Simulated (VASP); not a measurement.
# Si6CO in VASP: a series of runs

Si6CO is run at these levels: PBE+D3(BJ); tasks: single point.

All numbers are computed with VASP 6.6.1; they aren't measurements. Logs are shortened: lines on timing, memory, paths and dates and some standing lists are left out, and cuts for length are marked.

### Step 1. The cell of the first run

The cell holds a slab with vacuum, 8 atoms: a = 3.816 Å, b = 3.816 Å, c = 26.141 Å, α = 90.00°, β = 90.00°, γ = 120.00°.

### Step 2. Single point, PBE+D3(BJ)

Contents of INCAR:

```
  PREC = Accurate
  ENCUT = 520
  EDIFF = 1E-6
  ISMEAR = 0
  SIGMA = 0.05
  LREAL = F
  LASPH = T
  NELM = 120
  ALGO = Normal
  ISIF = 2
  LWAVE = F
  LCHARG = F
  LDIPOL = T
  IDIPOL = 3
  DIPOL = 0.5 0.5 0.365
  GGA = PE
  IVDW = 12
  NBANDS = 27
  GGA_COMPAT = F
  NELMDL = -8
```

Contents of KPOINTS:

```
Automatic mesh
0
Gamma
  9 9 1
```

Contents of POSCAR:

```
Si6CO
1.0
    3.8155170209      0.0000000000      0.0000000000
   -1.9077585104      3.3043346686      0.0000000000
    0.0000000000      0.0000000000     26.1413829667
Si O C
6 1 1
Direct
    0.6666666667      0.3333333333      0.1530140928
    0.3333333333      0.6666666667      0.1834893547
    0.3333333333      0.6666666667      0.2737601106
    0.6666666667      0.3333333333      0.3029156836
    0.6666666667      0.3333333333      0.3943831624
    0.3333333333      0.6666666667      0.4204591234
    0.3333333333      1.1666666667      0.5734732162
    0.3333333333      1.1666666667      0.6174647679
```

Potentials or basis: VASP PAW PBE potentials, release 64 (Si, O, C).

On the command line:

```bash
> cat potpaw_PBE.64/Si/POTCAR potpaw_PBE.64/O/POTCAR potpaw_PBE.64/C/POTCAR > POTCAR
> mpirun -np 1 vasp_std > vasp.out
```

OUTCAR:

```text
PREC = Accurate
   ENCUT = 520
   EDIFF = 1E-6
   ISMEAR = 0
   LREAL = F
   LASPH = T
   NELM = 120
   ISIF = 2
   GGA = PE
   IVDW = 12
   NELMDL = -8
 IVDW          = 12

 ion  position               nearest neighbor table
   1  0.667  0.333  0.153-   2 2.34   2 2.34   2 2.34
   2  0.333  0.667  0.183-   1 2.34   1 2.34   1 2.34   3 2.36
   3  0.333  0.667  0.274-   4 2.33   4 2.33   4 2.33   2 2.36
   4  0.667  0.333  0.303-   3 2.33   3 2.33   3 2.33   5 2.39
   5  0.667  0.333  0.394-   6 2.31   6 2.31   6 2.31   4 2.39
   6  0.333  0.667  0.420-   5 2.31   5 2.31   5 2.31
   7  0.333  0.167  0.573-   8 1.15
   8  0.333  0.167  0.617-   7 1.15

  LATTYP: Found a hexagonal cell.
 ALAT       =     3.8155170209
 C/A-ratio  =     6.8513343863

  Lattice vectors:

 A1 = (   3.8155170209,   0.0000000000,   0.0000000000)
 A2 = (  -1.9077585104,   3.3043346686,   0.0000000000)
 A3 = (   0.0000000000,   0.0000000000,  26.1413829667)

Analysis of symmetry for initial positions (statically):
=====================================================================
 Subroutine PRICEL returns:
 Original cell was already a primitive cell.

 Routine SETGRP: Setting up the symmetry group for a
 hexagonal supercell.

 Subroutine GETGRP returns: Found  2 space group operations
 (whereof  2 operations were pure point group operations)
 out of a pool of 24 trial point group operations.

The static configuration has the point symmetry C_1h.

Analysis of symmetry for dynamics (positions and initial velocities):
=====================================================================
 Subroutine PRICEL returns:
 Original cell was already a primitive cell.

 Routine SETGRP: Setting up the symmetry group for a
 hexagonal supercell.

 Subroutine GETGRP returns: Found  2 space group operations
 (whereof  2 operations were pure point group operations)
 out of a pool of 24 trial point group operations.

The dynamic configuration has the point symmetry C_1h.

 Subroutine INISYM returns: Found  2 space group operations
 (whereof  2 operations are pure point group operations),
 and found     1 'primitive' translations

----------------------------------------------------------------------------------------

                                     Primitive cell

  volume of cell :     329.5839

  direct lattice vectors                    reciprocal lattice vectors
     3.815517021  0.000000000  0.000000000     0.262087679  0.151316392  0.000000000
    -1.907758510  3.304334669  0.000000000     0.000000000  0.302632784  0.000000000
     0.000000000  0.000000000 26.141382967     0.000000000  0.000000000  0.038253523

  length of vectors
     3.815517021  3.815517021 26.141382967     0.302632784  0.302632784  0.038253523

  position of ions in fractional coordinates (direct lattice)
     0.666666667  0.333333333  0.153014093
     0.333333333  0.666666667  0.183489355
     0.333333333  0.666666667  0.273760111
     0.666666667  0.333333333  0.302915684
     0.666666667  0.333333333  0.394383162
     0.333333333  0.666666667  0.420459123
     0.333333333  0.166666667  0.573473216
     0.333333333  0.166666667  0.617464768

  ion indices of the primitive-cell ions
   primitive index   ion index
                 1           1
                 2           2
                 3           3
                 4           4
                 5           5
                 6           6
                 7           7
                 8           8

----------------------------------------------------------------------------------------

 KPOINTS: Automatic mesh

Automatic generation of k-mesh.
 Grid dimensions read from file:
 generate k-points for:    9    9    1

 Generating k-lattice:

  Cartesian coordinates                     Fractional coordinates (reciprocal lattice)
     0.029120853  0.016812932  0.000000000     0.111111111  0.000000000  0.000000000
     0.000000000  0.033625865  0.000000000     0.000000000  0.111111111  0.000000000
     0.000000000  0.000000000  0.038253523     0.000000000  0.000000000  1.000000000

  Length of vectors
     0.033625865  0.033625865  0.038253523

  Shift w.r.t. Gamma in fractional coordinates (k-lattice)
     0.000000000  0.000000000  0.000000000

 Subroutine IBZKPT returns following result:
 ===========================================

 Found     25 irreducible k-points:

 Following reciprocal coordinates:
            Coordinates               Weight
  0.000000  0.000000  0.000000      1.000000
  0.111111  0.000000  0.000000      2.000000
  0.000000  0.111111  0.000000      4.000000
  0.222222 -0.000000  0.000000      2.000000
  0.000000  0.222222  0.000000      4.000000
  0.333333  0.000000  0.000000      2.000000
[... 16 lines left out ...]
 -0.222222 -0.444444  0.000000      4.000000
  0.444444  0.333333  0.000000      4.000000
   k-points           NKPTS =     25   k-points in BZ     NKDIM =     25   number of bands    NBANDS=     27
   number of dos      NEDOS =    301   number of ions     NIONS =      8
   total plane-waves  NPLWV = 153664
   dimension x,y,z NGX =    28 NGY =   28 NGZ =  196
   dimension x,y,z NGXF=    56 NGYF=   56 NGZF=  392
   ions per type =               6   1   1
   NGX,Y,Z   is equivalent  to a cutoff of  12.20, 12.20, 12.46 a.u.
   NGXF,Y,Z  is equivalent  to a cutoff of  24.40, 24.40, 24.93 a.u.
 SYSTEM =  unknown system
   PREC   = accura    normal or accurate (medium, high low for compatibility)
   ISTART =      0    job   : 0-new  1-cont  2-samecut
   ICHARG =      2    charge: 1-file 2-atom 10-const
   ISPIN  =      1    spin polarized calculation?
   LNONCOLLINEAR =      F non collinear calculations
   LSORBIT =      F    spin-orbit coupling
   LASPH  =      T    aspherical Exc in radial PAW
   ENCUT  =  520.0 eV  38.22 Ry    6.18 a.u.   7.09  7.09 48.61*2*pi/ulx,y,z
   NELM   =    120;   NELMIN=  2; NELMDL= -8     # of ELM steps
   EDIFF  = 0.1E-05   stopping-criterion for ELM
   LREAL  =      F    real-space projection
   EDIFFG = 0.1E-04   stopping-criterion for IOM
   NSW    =      0    number of steps for IOM
   IBRION =     -1    ionic relax: 0-MD 1-quasi-New 2-CG
   NFREE  =      0    steps in history (QN), initial steepest desc. (CG)
   ISIF   =      2    stress and relaxation
   ISYM   =      2    0-nonsym 1-usesym 2-fastsym
   POTIM  = 0.5000    time-step for ionic-motion
   TEBEG  =    0.0;   TEEND  =   0.0 temperature during run
   PSTRESS=    0.0 pullay stress
   NELECT =      34.0000    total number of electrons
   NUPDOWN=      -1.0000    fix difference up-down
   EMIN   =  10.00;   EMAX   =-10.00  energy-range for DOS
   EFERMI =   0.00;   METHOD = LEGACY
   ISMEAR =     0;   SIGMA  =   0.05  broadening in eV -4-tet -1-fermi 0-gaus
   EFERMI_NEDOS =   21; number of points for ismear=-14 and -15
   IALGO  =     38    algorithm
   IMIX   =      4    mixing-type and parameters
     AMIX     =   0.40;   BMIX     =  1.00
     AMIX_MAG =   1.60;   BMIX_MAG =  1.00
  volume/ion in A,a.u.               =      41.20       278.02
  Fermi-wavevector in a.u.,A,eV,Ry     =   0.767796  1.450924  8.020779  0.589511
  Thomas-Fermi vector in A             =   1.868430
   LORBIT       =      0    0 simple, 1 ext, 2 COOP (PROOUT), +10 PAW based schemes
   GGA     = PE    functional components
   LHFCALC =     F    Hartree Fock is set to
   AEXX    =    0.0000 exact exchange contribution
   IVDW    =    12    specifies the selected vdW correction
   LEPSILON=     F    determine dielectric tensor
   LRPA    =     F    only Hartree local field effects (RPA)
 non-spin polarized calculation
 Gauss-broadening in eV      SIGMA  =   0.05
  energy-cutoff  :      520.00
  volume of cell :      329.58
 maximum number of plane-waves:      8937
   NGX = 15   NGY = 15   NGZ = 97

 dipolmoment           0.000000      0.000000     -0.002538 electrons x Angstroem

 number of electron      33.9999995 magnetization

 dipolmoment           0.000000      0.000000      0.009856 electrons x Angstroem

 Free energy of the ion-electron system (eV)
  ---------------------------------------------------
  ext. energy  EPLUGINS =         0.00000000
  ---------------------------------------------------
  free energy    TOTEN  =       -44.85361333 eV

  energy without entropy =      -44.85068761  energy(sigma->0) =      -44.85215047

 E-fermi :  -0.3447     XC(G=0):  -4.9644

 val. band max:       -0.3654967139   @ k =   0.0000   0.0000   0.0000
 cond. band min:      -0.2561932612   @ k =  -0.1111   0.3333   0.0000
 fundamental gap:      0.1093034528
 Fermi energy:        -0.3446619905

 k-point     1 :       0.0000    0.0000    0.0000
  band No.  band energies     occupation
      1     -25.2984      2.00000
      2     -12.1967      2.00000
      3     -11.3839      2.00000
      4     -10.4499      2.00000
      5     -10.2333      2.00000
      6      -7.5894      2.00000
[... 19 lines left out ...]
     26       3.0038      0.00000
     27       3.0039      0.00000

 k-point     2 :       0.1111    0.0000    0.0000
  band No.  band energies     occupation
      1     -25.2947      2.00000
      2     -12.0514      2.00000
      3     -11.2386      2.00000
      4     -10.3042      2.00000
      5     -10.2196      2.00000
      6      -7.6546      2.00000
[... 19 lines left out ...]
     26       3.4222      0.00000
     27       3.5240      0.00000

 k-point     3 :       0.0000    0.1111    0.0000
  band No.  band energies     occupation
      1     -25.2947      2.00000
      2     -12.0514      2.00000
      3     -11.2386      2.00000
      4     -10.3042      2.00000
      5     -10.2196      2.00000
      6      -7.6547      2.00000
[... 594 lines left out ...]
      1     -25.2652      2.00000
      2     -10.1282      2.00000
      3      -9.7717      2.00000
      4      -9.0640      2.00000
      5      -8.0591      2.00000
      6      -7.9922      2.00000
[... 19 lines left out ...]
     26       4.1281      0.00000
     27       4.8798      0.00000

 k-point    24 :       0.4444    0.3333    0.0000
  band No.  band energies     occupation
      1     -25.2652      2.00000
      2     -10.1284      2.00000
      3      -9.7716      2.00000
      4      -9.0639      2.00000
      5      -8.0586      2.00000
      6      -7.9926      2.00000
[... 19 lines left out ...]
     26       4.1297      0.00000
     27       4.8799      0.00000

 [... further k-points ...]

------------------------ aborting loop because EDIFF is reached ----------------------------------------

 vacuum level on the upper side and lower side of the slab       (xc-potential included)        -0.115        -0.262

 Edisp (eV)   -1.76168

 E8    (eV) :    -0.7348

  FORCE on cell =-STRESS in cart. coord.  units (eV):
  Direction    XX          YY          ZZ          XY          YZ          ZX
  --------------------------------------------------------------------------------------
  -------------------------------------------------------------------------------------
  Total       0.63485     0.63633    -1.30413    -0.00128    -0.00103    -0.00178
  in kB       3.08614     3.09335    -6.33966    -0.00624    -0.00499    -0.00865
  external pressure =       -0.05 kB  Pullay stress =        0.00 kB

 VOLUME and BASIS-vectors are now :
 -----------------------------------------------------------------------------
  energy-cutoff  :      520.00
  volume of cell :      329.58
      direct lattice vectors                 reciprocal lattice vectors
     3.815517021  0.000000000  0.000000000     0.262087679  0.151316392  0.000000000
    -1.907758510  3.304334669  0.000000000     0.000000000  0.302632784  0.000000000
     0.000000000  0.000000000 26.141382967     0.000000000  0.000000000  0.038253523

 POSITION                                       TOTAL-FORCE (eV/Angst)
 -----------------------------------------------------------------------------------
      1.90776      1.10144      4.00000         0.000491      0.000284      0.504044
     -0.00000      2.20289      4.79667         0.000269      0.000155     -0.596781
     -0.00000      2.20289      7.15647        -0.000436     -0.000252      0.118073
      1.90776      1.10144      7.91863        -0.000661     -0.000381     -0.002305
      1.90776      1.10144     10.30972        -0.000684     -0.000395      0.001751
     -0.00000      2.20289     10.99138         0.001146      0.000661      0.009956
      0.95388      0.55072     14.99138        -0.000159     -0.000092      0.685786
      0.95388      0.55072     16.14138         0.000034      0.000020     -0.720524
 -----------------------------------------------------------------------------------
    total drift:                                0.000070      0.000041     -0.001014

  FREE ENERGIE OF THE ION-ELECTRON SYSTEM (eV)
  ---------------------------------------------------
  free  energy   TOTEN  =       -46.6152917646 eV

  energy  without entropy=      -46.6123660394  energy(sigma->0) =      -46.61382890

 vacuum level on the upper side and lower side of the slab         4.376         4.249
```

Wall time 12 min (1 thread of Intel Xeon 8259CL, shared host); peak memory 0.53 GiB.

What came out:

```
Free energy                : -46.6153 eV
Largest force              : 0.721 eV/Å
Band gap on the k mesh     : zero (bands 17 and 18 overlap by 0.08 eV)
Dispersion energy per atom : -0.220 eV
```

Forces in eV/Å, atoms in the order of the input:
```
Si   0.000  0.000  0.504
Si   0.000  0.000 -0.597
Si   0.000  0.000  0.118
Si  -0.001  0.000 -0.002
Si  -0.001  0.000  0.002
Si   0.001  0.001  0.010
O    0.000  0.000  0.686
C    0.000  0.000 -0.721
```

Levels at points of the mesh, in eV from the Fermi level:
```tsv
k point	band 13	band 14	band 15	band 16	band 17	band 18	band 19	band 20	band 21	band 22
(0.00, 0.00, 0.00)	-0.74	-0.65	-0.65	-0.02	-0.02	0.81	1.48	2.56	2.56	2.63
```

(Part 1 of 2 ends here.)
